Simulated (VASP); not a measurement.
Bi (a7): the bulk modulus from VASP (plane waves, PAW) at several levels of theory. Static lattice, no spin–orbit coupling (which matters in an element as heavy as Bi, so the errors aren't the functionals' alone), third-order Birch-Murnaghan fit over five volumes.

| level | bulk modulus (GPa) | error against measurement |
|---|---|---|
| LDA | 42.2 | +31.5 % |
| PBEsol | 38.0 | +18.6 % |

Measured: 32.1 GPa at 0 K (as given by K. Lejaeghere et al., Critical reviews in solid state and materials sciences/CRC critical reviews in solid state and materials sciences (2013), arXiv:1204.2733; extrapolated to 0 K and zero-point effects removed (source: thermally corrected experimental values)).

The cell of the LDA run:

```cif
data_Bi2
_chemical_formula_sum 'Bi2'
_space_group_name_H-M_alt 'P 1'
_space_group_IT_number 1
_cell_length_a 4.63061
_cell_length_b 4.63061
_cell_length_c 4.63061
_cell_angle_alpha 58.113
_cell_angle_beta 58.113
_cell_angle_gamma 58.113
loop_
_space_group_symop_operation_xyz
  'x, y, z'
loop_
_atom_site_label
_atom_site_type_symbol
_atom_site_fract_x
_atom_site_fract_y
_atom_site_fract_z
_atom_site_occupancy
Bi1 Bi 0.23725 0.23725 0.23725 1
Bi2 Bi 0.76275 0.76275 0.76275 1
```

Only levels that ran to the end are used. Left out are those held back, those with too coarse a band path, GW runs whose mesh misses a band edge, hybrids' fits of cells that aren't cubic and levels without matching references; a question may draw on a part of the rest.

The compound is Bi in the a7 structure.
